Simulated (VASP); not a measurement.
# TmCd (Pm-3m) in VASP: a series of runs

The runs below take TmCd through single point, with PBEsol.

Everything below comes from runs of VASP 6.6.1. Logs are shortened: lines on timing, memory, paths and dates and some standing lists are left out, and cuts for length are marked.

**1. The crystal as given**

The structure is cubic, space group Pm-3m (No. 221). Conventional cell: a = 3.645 Å, b = 3.645 Å, c = 3.645 Å, α = 90.00°, β = 90.00°, γ = 90.00°. Around Tm (site symmetry m-3m) lie 8 Cd at 3.16 Å. Cd (site symmetry m-3m) has 8 Tm at 3.16 Å as nearest neighbours.

**2. Single point, PBEsol, collinear spin, ferromagnetic start**

File INCAR:

```
SYSTEM = TmCd
ADDGRID  = .False.      
ALGO     = Normal         ! electronic algorithm
EDIFF    = 1E-6           ! SCF threshold, eV
ENCUT    = 350            ! plane-wave cutoff, eV
GGA      = PS             ! functional
ISIF     = 2              ! what is computed and relaxed
ISMEAR   = -1             ! smearing method
ISPIN    = 2              ! spin polarisation
LASPH    = .True.         ! aspherical terms in the spheres
LCHARG   = .False.        ! write CHGCAR
LMAXMIX  = 6              ! l up to which the mixer works
LORBIT   = 11             ! projections on sites
LREAL    = .False.        ! projectors in reciprocal space
LWAVE    = .False.        ! write WAVECAR
MAGMOM   = 2 0            ! initial moments
NELM     = 100            ! most SCF steps
PREC     = Accurate       ! precision mode
SIGMA    = 0.2            ! smearing width, eV
```

File KPOINTS:

```
k-points
0
Gamma
  5 5 5
  0 0 0
```

File POSCAR:

```
TmCd
1.0
    3.6450000000      0.0000000000      0.0000000000
    0.0000000000      3.6450000000      0.0000000000
    0.0000000000      0.0000000000      3.6450000000
Tm Cd
1 1
Direct
    0.5000000000      0.5000000000      0.5000000000
    0.0000000000      0.0000000000      0.0000000000
```

Potentials or basis: VASP PAW PBE potentials, release 64 (Tm, Cd).

The run is started by

```console
> cat potpaw_PBE.64/Tm/POTCAR potpaw_PBE.64/Cd/POTCAR > POTCAR
> mpirun -np 1 vasp_std > vasp.out
```

OUTCAR:

```text
SYSTEM = TmCd
   EDIFF = 1E-6
   ENCUT = 350
   GGA = PS
   ISIF = 2
   ISMEAR = -1
   ISPIN = 2
   LASPH = .True.
   LORBIT = 11
   LREAL = .False.
   NELM = 100
   PREC = Accurate

 Found     10 irreducible k-points:

 Following reciprocal coordinates:
            Coordinates               Weight
  0.000000  0.000000  0.000000      1.000000
  0.200000  0.000000  0.000000      6.000000
  0.400000  0.000000  0.000000      6.000000
  0.200000  0.200000  0.000000     12.000000
  0.400000  0.200000  0.000000     24.000000
  0.400000  0.400000  0.000000     12.000000
   k-points           NKPTS =     10   k-points in BZ     NKDIM =     10   number of bands    NBANDS=     22
   number of dos      NEDOS =    301   number of ions     NIONS =      2
   total plane-waves  NPLWV =  13824
   dimension x,y,z NGX =    24 NGY =   24 NGZ =   24
   dimension x,y,z NGXF=    48 NGYF=   48 NGZF=   48
   ions per type =               1   1
   NGX,Y,Z   is equivalent  to a cutoff of  10.95, 10.95, 10.95 a.u.
   NGXF,Y,Z  is equivalent  to a cutoff of  21.89, 21.89, 21.89 a.u.
 SYSTEM =  TmCd
   PREC   = accura    normal or accurate (medium, high low for compatibility)
   ISTART =      0    job   : 0-new  1-cont  2-samecut
   ICHARG =      2    charge: 1-file 2-atom 10-const
   ISPIN  =      2    spin polarized calculation?
   LNONCOLLINEAR =      F non collinear calculations
   LSORBIT =      F    spin-orbit coupling
   LASPH  =      T    aspherical Exc in radial PAW
   ENCUT  =  350.0 eV  25.72 Ry    5.07 a.u.   5.56  5.56  5.56*2*pi/ulx,y,z
   NELM   =    100;   NELMIN=  2; NELMDL= -5     # of ELM steps
   EDIFF  = 0.1E-05   stopping-criterion for ELM
   LREAL  =      F    real-space projection
   EDIFFG = 0.1E-04   stopping-criterion for IOM
   NSW    =      0    number of steps for IOM
   IBRION =     -1    ionic relax: 0-MD 1-quasi-New 2-CG
   NFREE  =      0    steps in history (QN), initial steepest desc. (CG)
   ISIF   =      2    stress and relaxation
   ISYM   =      2    0-nonsym 1-usesym 2-fastsym
   POTIM  = 0.5000    time-step for ionic-motion
   TEBEG  =    0.0;   TEEND  =   0.0 temperature during run
   PSTRESS=    0.0 pullay stress
   NELECT =      35.0000    total number of electrons
   NUPDOWN=      -1.0000    fix difference up-down
   EMIN   =  10.00;   EMAX   =-10.00  energy-range for DOS
   EFERMI =   0.00;   METHOD = LEGACY
   ISMEAR =    -1;   SIGMA  =   0.20  broadening in eV -4-tet -1-fermi 0-gaus
   EFERMI_NEDOS =   21; number of points for ismear=-14 and -15
   IALGO  =     38    algorithm
   IMIX   =      4    mixing-type and parameters
     AMIX     =   0.40;   BMIX     =  1.00
     AMIX_MAG =   1.60;   BMIX_MAG =  1.00
  volume/ion in A,a.u.               =      24.21       163.40
  Fermi-wavevector in a.u.,A,eV,Ry     =   1.469152  2.776294 29.366907  2.158407
  Thomas-Fermi vector in A             =   2.584564
   LORBIT       =     11    0 simple, 1 ext, 2 COOP (PROOUT), +10 PAW based schemes
   GGA     = PS    functional components
   LHFCALC =     F    Hartree Fock is set to
   AEXX    =    0.0000 exact exchange contribution
   IVDW    =     0    specifies the selected vdW correction
   LEPSILON=     F    determine dielectric tensor
   LRPA    =     F    only Hartree local field effects (RPA)
 spin polarized calculation
  energy-cutoff  :      350.00
  volume of cell :       48.43
 maximum number of plane-waves:       739
 NGX is ok and might be reduce to    24
   NGX = 11   NGY = 11   NGZ = 11

 number of electron      35.0000055 magnetization       1.2820841

 Free energy of the ion-electron system (eV)
  ---------------------------------------------------
  ext. energy  EPLUGINS =         0.00000000
  ---------------------------------------------------
  free energy    TOTEN  =        -6.82069116 eV

  energy without entropy =       -6.04492077  energy(sigma->0) =       -6.43280597

 E-fermi :   2.6966     XC(G=0): -11.0797

 val. band max:        2.6243472960   @ k =   0.4000   0.4000   0.2000
 cond. band min:       2.8047819086   @ k =   0.2000   0.0000   0.0000
 fundamental gap:      0.1804346126
 Fermi energy:         2.6966347993

 spin component 1

 k-point     1 :       0.0000    0.0000    0.0000
  band No.  band energies     occupation
      1     -47.8115      1.00000
      2     -20.9608      1.00000
      3     -20.9608      1.00000
      4     -20.9608      1.00000
      5      -6.2653      1.00000
      6      -6.2653      1.00000
[... 14 lines left out ...]
     21       7.6384      0.00000
     22       7.6498      0.00000
[... 102 lines left out ...]
  band No.  band energies     occupation
      1     -47.7962      1.00000
      2     -21.1594      1.00000
      3     -21.1553      1.00000
      4     -20.9212      1.00000
      5      -6.2449      1.00000
      6      -6.1099      1.00000
[... 14 lines left out ...]
     21       6.2465      0.00000
     22       6.7236      0.00000

 [... further k-points ...]

 spin component 2

 k-point     1 :       0.0000    0.0000    0.0000
  band No.  band energies     occupation
      1     -47.2677      1.00000
      2     -20.5789      1.00000
      3     -20.5789      1.00000
      4     -20.5789      1.00000
      5      -6.2669      1.00000
      6      -6.2669      1.00000
[... 14 lines left out ...]
     21       7.6919      0.00000
     22       7.6919      0.00000
[... 102 lines left out ...]
  band No.  band energies     occupation
      1     -47.2517      1.00000
      2     -20.7864      1.00000
      3     -20.7820      1.00000
      4     -20.5373      1.00000
      5      -6.2448      1.00000
      6      -6.1115      1.00000
[... 14 lines left out ...]
     21       6.3409      0.00000
     22       6.8302      0.00000

 [... further k-points ...]
[... 5 lines left out ...]
  --------------------------------------------------------------------------------------
  -------------------------------------------------------------------------------------
  Total        0.6503025      0.6503025      0.6503025      0.0000000      0.0000000     -0.0000000
  in kB       21.5146055     21.5146055     21.5146055      0.0000000      0.0000000     -0.0000000
  external PRESSURE =      21.5146055 kB  Pullay stress =       0.0000000 kB

 VOLUME and BASIS-vectors are now :
 -----------------------------------------------------------------------------
  energy-cutoff  :      350.00
  volume of cell :       48.43
      direct lattice vectors                 reciprocal lattice vectors
     3.645000000  0.000000000  0.000000000     0.274348422  0.000000000  0.000000000
     0.000000000  3.645000000  0.000000000     0.000000000  0.274348422  0.000000000
     0.000000000  0.000000000  3.645000000     0.000000000  0.000000000  0.274348422

 POSITION                                       TOTAL-FORCE (eV/Angst)
 -----------------------------------------------------------------------------------
      1.82250      1.82250      1.82250         0.000000      0.000000      0.000000
      0.00000      0.00000      0.00000         0.000000      0.000000      0.000000
 -----------------------------------------------------------------------------------
    total drift:                                0.000000      0.000000     -0.000000

  FREE ENERGIE OF THE ION-ELECTRON SYSTEM (eV)
  ---------------------------------------------------
  free  energy   TOTEN  =        -6.8206911616 eV

  energy  without entropy=       -6.0449207735  energy(sigma->0) =       -6.43280597

 total charge

# of ion       s       p       d       f       tot
--------------------------------------------------
    1        2.161   5.969   0.384  12.515  21.029
    2        0.621   0.372   9.408   0.000  10.401
--------------------------------------------------
tot          2.782   6.341   9.792  12.515  31.430

 magnetization (x)

# of ion       s       p       d       f       tot
--------------------------------------------------
    1        0.002  -0.012   0.006   1.276   1.272
    2       -0.003  -0.000  -0.001   0.000  -0.004
--------------------------------------------------
tot         -0.001  -0.012   0.005   1.276   1.268
```

OSZICAR:

```text
N       E                     dE             d eps       ncg     rms          rms(c)
DAV:   1     0.202957187194E+03    0.20296E+03   -0.11838E+04  1172   0.570E+03
DAV:   2     0.202330499507E+02   -0.18272E+03   -0.17546E+03  1086   0.556E+02
DAV:   3    -0.232962637950E+01   -0.22563E+02   -0.21943E+02  1152   0.144E+02
DAV:   4    -0.675967971662E+01   -0.44301E+01   -0.44029E+01  1710   0.436E+01
DAV:   5    -0.698259938045E+01   -0.22292E+00   -0.22172E+00  1294   0.120E+01    0.273E+01
DAV:   6    -0.742935915091E+01   -0.44676E+00   -0.29613E+00  1284   0.360E+01    0.290E+01
DAV:   7    -0.700361538241E+01    0.42574E+00   -0.35658E+00   970   0.454E+01    0.120E+01
DAV:   8    -0.692180686089E+01    0.81809E-01   -0.16168E+00  1094   0.301E+01    0.113E+01
DAV:   9    -0.682423447450E+01    0.97572E-01   -0.21045E-01  1364   0.118E+01    0.294E+00
DAV:  10    -0.682179949406E+01    0.24350E-02   -0.30777E-02  1668   0.183E+00    0.118E+00
DAV:  11    -0.682051122411E+01    0.12883E-02   -0.37464E-03  1586   0.121E+00    0.479E-01
DAV:  12    -0.682067498376E+01   -0.16376E-03   -0.23863E-03  1436   0.277E-01    0.295E-01
DAV:  13    -0.682071379975E+01   -0.38816E-04   -0.12030E-04  1410   0.150E-01    0.180E-01
DAV:  14    -0.682071155537E+01    0.22444E-05   -0.20059E-05  1382   0.282E-02    0.103E-01
DAV:  15    -0.682069426973E+01    0.17286E-04   -0.14461E-05   992   0.107E-01    0.387E-02
DAV:  16    -0.682069094058E+01    0.33291E-05   -0.55838E-06   976   0.653E-02    0.147E-02
DAV:  17    -0.682069116165E+01   -0.22107E-06   -0.10843E-06   686   0.270E-02
   1 F= -.68206912E+01 E0= -.64328060E+01  d E =-.775770E+00  mag=     1.2820
```

stdout:

```text
POSCAR found type information on POSCAR TmCd
 POSCAR found :  2 types and       2 ions
 scaLAPACK will be used
 -----------------------------------------------------------------------------
|                                                                             |
|                                                                             |
|     You enforced a specific xc type in the INCAR file but a different       |
|     I HOPE YOU KNOW WHAT YOU ARE DOING!                                     |
|                                                                             |
 -----------------------------------------------------------------------------

 LDA part: xc-table for (Slater+PW92), standard interpolation
 POSCAR, INCAR and KPOINTS ok, starting setup
 FFT: planning ... GRIDC
 FFT: planning ... GRID_SOFT
 FFT: planning ... GRID
 WAVECAR not read
 entering main loop
```

Wall time 10 s (1 thread of Intel Xeon 6975P-C (Granite Rapids), shared host); peak memory 0.16 GiB.

The run converged, but some of its settings lie outside the range that counts as converged, so its numbers aren't taken as properties of the crystal.

What came out:

- Free energy: -6.8207 eV
- Band gap on the k mesh: none (metal or under the smearing width)
- Net moment: 1.28 μB per cell
- Site moments: Tm +1.27; Cd -0.00 μB
- Valence electrons inside the program's atomic spheres: Tm 21.03; Cd 10.40

Caveat: the cutoff is under 1.25 times the usual one of these potentials, so pressure, stress and relaxed cells hold a basis-set (Pulay) error; the magnetic or orbital state may not be the lowest; the PAW data sets were made with another functional, which shifts forces and pressure a little; spin-orbit coupling is left out, which moves the levels of the heavy elements; without U or exact exchange the f levels are misplaced, which can shift volumes.

**3. Single point, PBEsol, collinear spin, ferromagnetic start**

INCAR is that of step 2.

KPOINTS is that of step 2.

File POSCAR:

```
TmCd
1.0
    3.6450000000      0.0000000000      0.0000000000
    0.0000000000      3.6450000000      0.0000000000
    0.0000000000      0.0000000000      3.6450000000
Tm Cd
1 1
Direct
    0.5373250000      0.4986990000      0.4883390000
   -0.0083900000      0.0003510000     -0.0128780000
```

Potentials or basis: VASP PAW PBE potentials, release 64 (Tm, Cd).

The run is started by

```console
> cat potpaw_PBE.64/Tm/POTCAR potpaw_PBE.64/Cd/POTCAR > POTCAR
> mpirun -np 1 vasp_std > vasp.out
```

OUTCAR:

```text
SYSTEM = TmCd
   EDIFF = 1E-6
   ENCUT = 350
   GGA = PS
   ISIF = 2
   ISMEAR = -1
   ISPIN = 2
   LASPH = .True.
   LORBIT = 11
   LREAL = .False.
   NELM = 100
   PREC = Accurate

 Found     63 irreducible k-points:

 Following reciprocal coordinates:
            Coordinates               Weight
  0.000000  0.000000  0.000000      1.000000
  0.200000  0.000000  0.000000      2.000000
  0.000000  0.200000  0.000000      2.000000
  0.000000  0.000000  0.200000      2.000000
  0.400000  0.000000  0.000000      2.000000
  0.000000  0.400000  0.000000      2.000000
   k-points           NKPTS =     63   k-points in BZ     NKDIM =     63   number of bands    NBANDS=     22
   number of dos      NEDOS =    301   number of ions     NIONS =      2
   total plane-waves  NPLWV =  13824
   dimension x,y,z NGX =    24 NGY =   24 NGZ =   24
   dimension x,y,z NGXF=    48 NGYF=   48 NGZF=   48
   ions per type =               1   1
   NGX,Y,Z   is equivalent  to a cutoff of  10.95, 10.95, 10.95 a.u.
   NGXF,Y,Z  is equivalent  to a cutoff of  21.89, 21.89, 21.89 a.u.
 SYSTEM =  TmCd
   PREC   = accura    normal or accurate (medium, high low for compatibility)
[... 224 lines left out ...]
      3     -20.5838      1.00000
      4     -20.5812      1.00000
      5      -6.2957      1.00000
      6      -6.2798      1.00000
[... 139 lines left out ...]
     21       5.0383      0.00001
     22       8.2793      0.00000

 [... further k-points ...]
[... 5 lines left out ...]
  --------------------------------------------------------------------------------------
  -------------------------------------------------------------------------------------
  Total        0.8397926      0.9287134      0.9309685     -0.0129337     -0.0019007      0.0044287
  in kB       27.7836955     30.7255536     30.8001615     -0.4278971     -0.0628821      0.1465200
  external PRESSURE =      29.7698035 kB  Pullay stress =       0.0000000 kB

 VOLUME and BASIS-vectors are now :
 -----------------------------------------------------------------------------
  energy-cutoff  :      350.00
  volume of cell :       48.43
      direct lattice vectors                 reciprocal lattice vectors
     3.645000000  0.000000000  0.000000000     0.274348422  0.000000000  0.000000000
     0.000000000  3.645000000  0.000000000     0.000000000  0.274348422  0.000000000
     0.000000000  0.000000000  3.645000000     0.000000000  0.000000000  0.274348422

 POSITION                                       TOTAL-FORCE (eV/Angst)
 -----------------------------------------------------------------------------------
      1.95855      1.81776      1.78000        -0.601854      0.023508     -0.017437
      3.61442      0.00128      3.59806         0.601854     -0.023508      0.017437
 -----------------------------------------------------------------------------------
    total drift:                                0.002369      0.000622     -0.001222

  FREE ENERGIE OF THE ION-ELECTRON SYSTEM (eV)
  ---------------------------------------------------
  free  energy   TOTEN  =        -6.7702585056 eV

  energy  without entropy=       -5.9929077531  energy(sigma->0) =       -6.38158313

 total charge

# of ion       s       p       d       f       tot
--------------------------------------------------
    1        2.162   5.970   0.389  12.513  21.034
    2        0.625   0.373   9.408   0.000  10.406
--------------------------------------------------
tot          2.788   6.342   9.797  12.513  31.440

 magnetization (x)

# of ion       s       p       d       f       tot
--------------------------------------------------
    1        0.002  -0.012   0.006   1.277   1.273
    2       -0.003  -0.000  -0.001   0.000  -0.004
--------------------------------------------------
tot         -0.001  -0.012   0.005   1.277   1.269
```

stdout:

```text
POSCAR found type information on POSCAR TmCd
 POSCAR found :  2 types and       2 ions
 scaLAPACK will be used
 -----------------------------------------------------------------------------
|                                                                             |
|                                                                             |
|     You enforced a specific xc type in the INCAR file but a different       |
|     I HOPE YOU KNOW WHAT YOU ARE DOING!                                     |
|                                                                             |
 -----------------------------------------------------------------------------

 LDA part: xc-table for (Slater+PW92), standard interpolation
 POSCAR, INCAR and KPOINTS ok, starting setup
 FFT: planning ... GRIDC
 FFT: planning ... GRID_SOFT
 FFT: planning ... GRID
 WAVECAR not read
 entering main loop
```

It took 34 s on 1 thread of Intel Xeon 6975P-C (Granite Rapids), shared host; peak memory 0.2 GiB.

These settings aren't checked as converged: the numbers below hold their error.

What came out:

```yaml
Free_energy: -6.7703 eV
Largest_force: 0.603 eV/Å
Band_gap_on_the_k_mesh: none (metal or under the smearing width)
Net_moment: 1.28 μB per cell
Site_moments: Tm +1.27; Cd -0.00 μB
Valence_electrons_inside_the_program's_atomic_spheres: Tm 21.03; Cd 10.41
```

Caveat: the cutoff is under 1.25 times the usual one of these potentials, so pressure, stress and relaxed cells hold a basis-set (Pulay) error; the magnetic or orbital state may not be the lowest; the PAW data sets were made with another functional, which shifts forces and pressure a little; spin-orbit coupling is left out, which moves the levels of the heavy elements; without U or exact exchange the f levels are misplaced, which can shift volumes.

**4. Single point, PBEsol, collinear spin, ferromagnetic start**

INCAR: that of step 3 with these lines changed.

```diff
@@ -4,3 +4,3 @@
 EDIFF    = 1E-6           ! SCF threshold, eV
-ENCUT    = 350            ! plane-wave cutoff, eV
+ENCUT    = 250            ! plane-wave cutoff, eV
 GGA      = PS             ! functional
```

File KPOINTS:

```
k-points
0
Gamma
  6 6 6
  0 0 0
```

File POSCAR:

```
TmCd
1.0
    3.6450000000      0.0000000000      0.0000000000
    0.0000000000      3.6450000000      0.0000000000
    0.0000000000      0.0000000000      3.6450000000
Tm Cd
1 1
Direct
    0.5000000000      0.5000000000      0.5000000000
    0.0000000000      0.0000000000      0.0000000000
```

The run is started by

```console
> cat potpaw_PBE.64/Tm/POTCAR potpaw_PBE.64/Cd/POTCAR > POTCAR
> mpirun -np 1 vasp_std > vasp.out
```

Run time: 17 s. Hardware: 1 thread of Intel Xeon 6975P-C (Granite Rapids), shared host; peak memory 0.14 GiB.

The run converged, but a check on its numbers failed (symmetry, net force, bounds or a known fault of this set-up), so they aren't taken as properties of the crystal.

Caveat: the cutoff lies under the usual one of these potentials, so the numbers hold a large basis-set error; the magnetic or orbital state may not be the lowest; the PAW data sets were made with another functional, which shifts forces and pressure a little; spin-orbit coupling is left out, which moves the levels of the heavy elements; without U or exact exchange the f levels are misplaced, which can shift volumes.

(Part 1 of 2 ends here.)
